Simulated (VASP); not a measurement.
# Ti3Ag (Pm-3m) in VASP: single point with LDA

Aim: the single point of Ti3Ag with LDA.

Everything below comes from runs of VASP 6.6.1. Logs are shortened: lines on timing, memory, paths and dates and some standing lists are left out, and cuts for length are marked.

## Step 1: The cell of the first run

Symmetry: Pm-3m, No. 221, cubic system. Conventional cell: a = 4.099 Å, b = 4.099 Å, c = 4.099 Å, α = 90.00°, β = 90.00°, γ = 90.00°. Within 3.8 Å of Ag (site symmetry m-3m) lie 12 Ti at 2.90 Å. Ti (site symmetry 4/mmm) has 4 Ag at 2.90 Å and 8 Ti at 2.90 Å within 3.8 Å.

## Step 2: Single point, LDA

Contents of INCAR:

```
PREC = Accurate ; ENCUT = 520
EDIFF = 1E-7 ; ISMEAR = -1
SIGMA = 0.05 ; LREAL = F
LASPH = T ; NELM = 100
ALGO = Fast ; ISIF = 2
LWAVE = F ; LCHARG = T
GGA = CA ; LELF = T
LVHAR = T ; NBANDS = 32
```

Contents of KPOINTS:

```
Automatic mesh
0
Gamma
  7 7 7
```

Contents of POSCAR:

```
Ti3Ag
1.0
    4.0988070000      0.0000000000      0.0000000000
    0.0000000000      4.0988070000      0.0000000000
    0.0000000000      0.0000000000      4.0988070000
Ag Ti
1 3
Direct
    0.0000000000      0.0000000000      0.0000000000
    0.0000000000      0.5000000000      0.5000000000
    0.5000000000      0.0000000000      0.5000000000
    0.5000000000      0.5000000000      0.0000000000
```

Potentials or basis: VASP PAW LDA potentials, release 64 (Ag, Ti_sv).

Launch:

```
cat potpaw_LDA.64/Ag/POTCAR potpaw_LDA.64/Ti_sv/POTCAR > POTCAR
mpirun -np 1 vasp_std > vasp.out
```

OUTCAR:

```text
PREC = Accurate
   ENCUT = 520
   EDIFF = 1E-7
   ISMEAR = -1
   LREAL = F
   LASPH = T
   NELM = 100
   ISIF = 2
   GGA = CA

 ion  position               nearest neighbor table
   1  0.000  0.000  0.000-   2 2.90   3 2.90   4 2.90   2 2.90   3 2.90   2 2.90   4 2.90   2 2.90
                             3 2.90   4 2.90   3 2.90   4 2.90
   2  0.000  0.500  0.500-   1 2.90   3 2.90   4 2.90   1 2.90   4 2.90   1 2.90   3 2.90   1 2.90
                             3 2.90   4 2.90   4 2.90   3 2.90
   3  0.500  0.000  0.500-   1 2.90   2 2.90   4 2.90   1 2.90   4 2.90   2 2.90   4 2.90   4 2.90
                             1 2.90   2 2.90   1 2.90   2 2.90
   4  0.500  0.500  0.000-   1 2.90   2 2.90   3 2.90   2 2.90   3 2.90   1 2.90   3 2.90   3 2.90
                             1 2.90   2 2.90   2 2.90   1 2.90

  LATTYP: Found a simple cubic cell.
 ALAT       =     4.0988070000

  Lattice vectors:

 A1 = (   4.0988070000,   0.0000000000,   0.0000000000)
 A2 = (   0.0000000000,   4.0988070000,   0.0000000000)
 A3 = (   0.0000000000,   0.0000000000,   4.0988070000)

Analysis of symmetry for initial positions (statically):
=====================================================================
 Subroutine PRICEL returns:
 Original cell was already a primitive cell.

 Routine SETGRP: Setting up the symmetry group for a
 simple cubic supercell.

 Subroutine GETGRP returns: Found 48 space group operations
 (whereof 48 operations were pure point group operations)
 out of a pool of 48 trial point group operations.

The static configuration has the point symmetry O_h .

Analysis of symmetry for dynamics (positions and initial velocities):
=====================================================================
 Subroutine PRICEL returns:
 Original cell was already a primitive cell.

 Routine SETGRP: Setting up the symmetry group for a
 simple cubic supercell.

 Subroutine GETGRP returns: Found 48 space group operations
 (whereof 48 operations were pure point group operations)
 out of a pool of 48 trial point group operations.

The dynamic configuration has the point symmetry O_h .

 Subroutine INISYM returns: Found 48 space group operations
 (whereof 48 operations are pure point group operations),
 and found     1 'primitive' translations

----------------------------------------------------------------------------------------

                                     Primitive cell

  volume of cell :      68.8609

  direct lattice vectors                    reciprocal lattice vectors
     4.098807000  0.000000000  0.000000000     0.243973429  0.000000000  0.000000000
     0.000000000  4.098807000  0.000000000     0.000000000  0.243973429  0.000000000
     0.000000000  0.000000000  4.098807000     0.000000000  0.000000000  0.243973429

  length of vectors
     4.098807000  4.098807000  4.098807000     0.243973429  0.243973429  0.243973429

  position of ions in fractional coordinates (direct lattice)
     0.000000000  0.000000000  0.000000000
     0.000000000  0.500000000  0.500000000
     0.500000000  0.000000000  0.500000000
     0.500000000  0.500000000  0.000000000

  ion indices of the primitive-cell ions
   primitive index   ion index
                 1           1
                 2           2
                 3           3
                 4           4

----------------------------------------------------------------------------------------

 KPOINTS: Automatic mesh

Automatic generation of k-mesh.
 Grid dimensions read from file:
 generate k-points for:    7    7    7

 Generating k-lattice:

  Cartesian coordinates                     Fractional coordinates (reciprocal lattice)
     0.034853347  0.000000000  0.000000000     0.142857143  0.000000000  0.000000000
     0.000000000  0.034853347  0.000000000     0.000000000  0.142857143  0.000000000
     0.000000000  0.000000000  0.034853347     0.000000000  0.000000000  0.142857143

  Length of vectors
     0.034853347  0.034853347  0.034853347

  Shift w.r.t. Gamma in fractional coordinates (k-lattice)
     0.000000000  0.000000000  0.000000000

 Subroutine IBZKPT returns following result:
 ===========================================

 Found     20 irreducible k-points:

 Following reciprocal coordinates:
            Coordinates               Weight
  0.000000  0.000000  0.000000      1.000000
  0.142857  0.000000  0.000000      6.000000
  0.285714  0.000000  0.000000      6.000000
  0.428571  0.000000  0.000000      6.000000
  0.142857  0.142857  0.000000     12.000000
  0.285714  0.142857  0.000000     24.000000
[... 12 lines left out ...]
  0.428571  0.428571  0.285714     24.000000
  0.428571  0.428571  0.428571      8.000000
   k-points           NKPTS =     20   k-points in BZ     NKDIM =     20   number of bands    NBANDS=     32
   number of dos      NEDOS =    301   number of ions     NIONS =      4
   total plane-waves  NPLWV =  27000
   dimension x,y,z NGX =    30 NGY =   30 NGZ =   30
   dimension x,y,z NGXF=    60 NGYF=   60 NGZF=   60
   ions per type =               1   3
   NGX,Y,Z   is equivalent  to a cutoff of  12.17, 12.17, 12.17 a.u.
   NGXF,Y,Z  is equivalent  to a cutoff of  24.34, 24.34, 24.34 a.u.
 SYSTEM =  unknown system
   PREC   = accura    normal or accurate (medium, high low for compatibility)
   ISTART =      0    job   : 0-new  1-cont  2-samecut
   ICHARG =      2    charge: 1-file 2-atom 10-const
   ISPIN  =      1    spin polarized calculation?
   LNONCOLLINEAR =      F non collinear calculations
   LSORBIT =      F    spin-orbit coupling
   LASPH  =      T    aspherical Exc in radial PAW
   ENCUT  =  520.0 eV  38.22 Ry    6.18 a.u.   7.62  7.62  7.62*2*pi/ulx,y,z
   NELM   =    100;   NELMIN=  2; NELMDL= -5     # of ELM steps
   EDIFF  = 0.1E-06   stopping-criterion for ELM
   LREAL  =      F    real-space projection
   EDIFFG = 0.1E-05   stopping-criterion for IOM
   NSW    =      0    number of steps for IOM
   IBRION =     -1    ionic relax: 0-MD 1-quasi-New 2-CG
   NFREE  =      0    steps in history (QN), initial steepest desc. (CG)
   ISIF   =      2    stress and relaxation
   ISYM   =      2    0-nonsym 1-usesym 2-fastsym
   POTIM  = 0.5000    time-step for ionic-motion
   TEBEG  =    0.0;   TEEND  =   0.0 temperature during run
   PSTRESS=    0.0 pullay stress
   NELECT =      47.0000    total number of electrons
   NUPDOWN=      -1.0000    fix difference up-down
   EMIN   =  10.00;   EMAX   =-10.00  energy-range for DOS
   EFERMI =   0.00;   METHOD = LEGACY
   ISMEAR =    -1;   SIGMA  =   0.05  broadening in eV -4-tet -1-fermi 0-gaus
   EFERMI_NEDOS =   21; number of points for ismear=-14 and -15
   IALGO  =     68    algorithm
   IMIX   =      4    mixing-type and parameters
     AMIX     =   0.40;   BMIX     =  1.00
     AMIX_MAG =   1.60;   BMIX_MAG =  1.00
  volume/ion in A,a.u.               =      17.22       116.17
  Fermi-wavevector in a.u.,A,eV,Ry     =   1.441396  2.723843 28.267769  2.077622
  Thomas-Fermi vector in A             =   2.560033
   LORBIT       =      0    0 simple, 1 ext, 2 COOP (PROOUT), +10 PAW based schemes
   GGA     = CA    functional components
   LHFCALC =     F    Hartree Fock is set to
   AEXX    =    0.0000 exact exchange contribution
   IVDW    =     0    specifies the selected vdW correction
   LEPSILON=     F    determine dielectric tensor
   LRPA    =     F    only Hartree local field effects (RPA)
 non-spin polarized calculation
 RMM-DIIS sequential band-by-band and
  energy-cutoff  :      520.00
  volume of cell :       68.86
 maximum number of plane-waves:      1870
   NGX = 15   NGY = 15   NGZ = 15

 number of electron      47.0000035 magnetization

 Free energy of the ion-electron system (eV)
  ---------------------------------------------------
  ext. energy  EPLUGINS =         0.00000000
  ---------------------------------------------------
  free energy    TOTEN  =       -29.08929498 eV

  energy without entropy =      -29.02480263  energy(sigma->0) =      -29.05704881

 E-fermi :   8.1253     XC(G=0): -12.0082

 val. band max:        8.1238408089   @ k =   0.4286   0.2857   0.0000
 cond. band min:       8.1500131260   @ k =   0.1429   0.0000   0.0000
 fundamental gap:      0.0261723170
 Fermi energy:         8.1252553348

 k-point     1 :       0.0000    0.0000    0.0000
  band No.  band energies     occupation
      1     -47.9300      2.00000
      2     -47.7978      2.00000
      3     -47.7978      2.00000
      4     -24.7263      2.00000
      5     -24.7263      2.00000
      6     -24.7263      2.00000
[... 24 lines left out ...]
     31      11.0704      0.00000
     32      11.0704      0.00000

 k-point     2 :       0.1429    0.0000    0.0000
  band No.  band energies     occupation
      1     -47.9241      2.00000
      2     -47.8036      2.00000
      3     -47.7977      2.00000
      4     -24.7133      2.00000
      5     -24.7133      2.00000
      6     -24.7071      2.00000
[... 24 lines left out ...]
     31      10.9050      0.00000
     32      11.0461      0.00000

 k-point     3 :       0.2857    0.0000    0.0000
  band No.  band energies     occupation
      1     -47.9084      2.00000
      2     -47.8191      2.00000
      3     -47.7975      2.00000
      4     -24.6792      2.00000
      5     -24.6792      2.00000
      6     -24.6534      2.00000
[... 24 lines left out ...]
     31      10.5433      0.00000
     32      10.8105      0.00000

 k-point     4 :       0.4286    0.0000    0.0000
  band No.  band energies     occupation
      1     -47.8897      2.00000
      2     -47.8378      2.00000
      3     -47.7974      2.00000
      4     -24.6432      2.00000
      5     -24.6432      2.00000
      6     -24.5855      2.00000
[... 514 lines left out ...]
     31      10.5629      0.00000
     32      10.6590      0.00000

 k-point    19 :       0.4286    0.4286    0.2857
  band No.  band energies     occupation
      1     -47.8509      2.00000
      2     -47.8388      2.00000
      3     -47.8334      2.00000
      4     -24.7683      2.00000
      5     -24.7165      2.00000
      6     -24.6764      2.00000
[... 24 lines left out ...]
     31      10.6022      0.00000
     32      10.8128      0.00000

 k-point    20 :       0.4286    0.4286    0.4286
  band No.  band energies     occupation
      1     -47.8453      2.00000
      2     -47.8387      2.00000
      3     -47.8387      2.00000
      4     -24.8115      2.00000
      5     -24.7171      2.00000
      6     -24.7149      2.00000
[... 24 lines left out ...]
     31      10.6832      0.00000
     32      10.7075      0.00000

------------------------ aborting loop because EDIFF is reached ----------------------------------------

  FORCE on cell =-STRESS in cart. coord.  units (eV):
  Direction    XX          YY          ZZ          XY          YZ          ZX
  --------------------------------------------------------------------------------------
  -------------------------------------------------------------------------------------
  Total       -4.0053945     -4.0053945     -4.0053945      0.0000000      0.0000000      0.0000000
  in kB      -93.1930386    -93.1930386    -93.1930386      0.0000000      0.0000000      0.0000000
  external PRESSURE =     -93.1930386 kB  Pullay stress =       0.0000000 kB

 VOLUME and BASIS-vectors are now :
 -----------------------------------------------------------------------------
  energy-cutoff  :      520.00
  volume of cell :       68.86
      direct lattice vectors                 reciprocal lattice vectors
     4.098807000  0.000000000  0.000000000     0.243973429  0.000000000  0.000000000
     0.000000000  4.098807000  0.000000000     0.000000000  0.243973429  0.000000000
     0.000000000  0.000000000  4.098807000     0.000000000  0.000000000  0.243973429

 POSITION                                       TOTAL-FORCE (eV/Angst)
 -----------------------------------------------------------------------------------
      0.00000      0.00000      0.00000         0.000000      0.000000      0.000000
      0.00000      2.04940      2.04940         0.000000      0.000000      0.000000
      2.04940      0.00000      2.04940         0.000000      0.000000      0.000000
      2.04940      2.04940      0.00000         0.000000      0.000000      0.000000
 -----------------------------------------------------------------------------------
    total drift:                               -0.000000      0.000000     -0.000000

  FREE ENERGIE OF THE ION-ELECTRON SYSTEM (eV)
  ---------------------------------------------------
  free  energy   TOTEN  =       -29.0892949830 eV

  energy  without entropy=      -29.0248026346  energy(sigma->0) =      -29.05704881
```

Run time: 4 min. Hardware: 1 thread of AMD EPYC 7R13, shared host; peak memory 0.14 GiB.

Results:

```yaml
Free_energy: -29.0893 eV
Pressure: -9.3 GPa
Band_gap_on_the_k_mesh: zero (an odd number of electrons rules out a gap without spin polarisation)
```

Caveat: the cell stands under tension.

The gap in the log of VASP goes by the Fermi energy; the results here count the filled bands.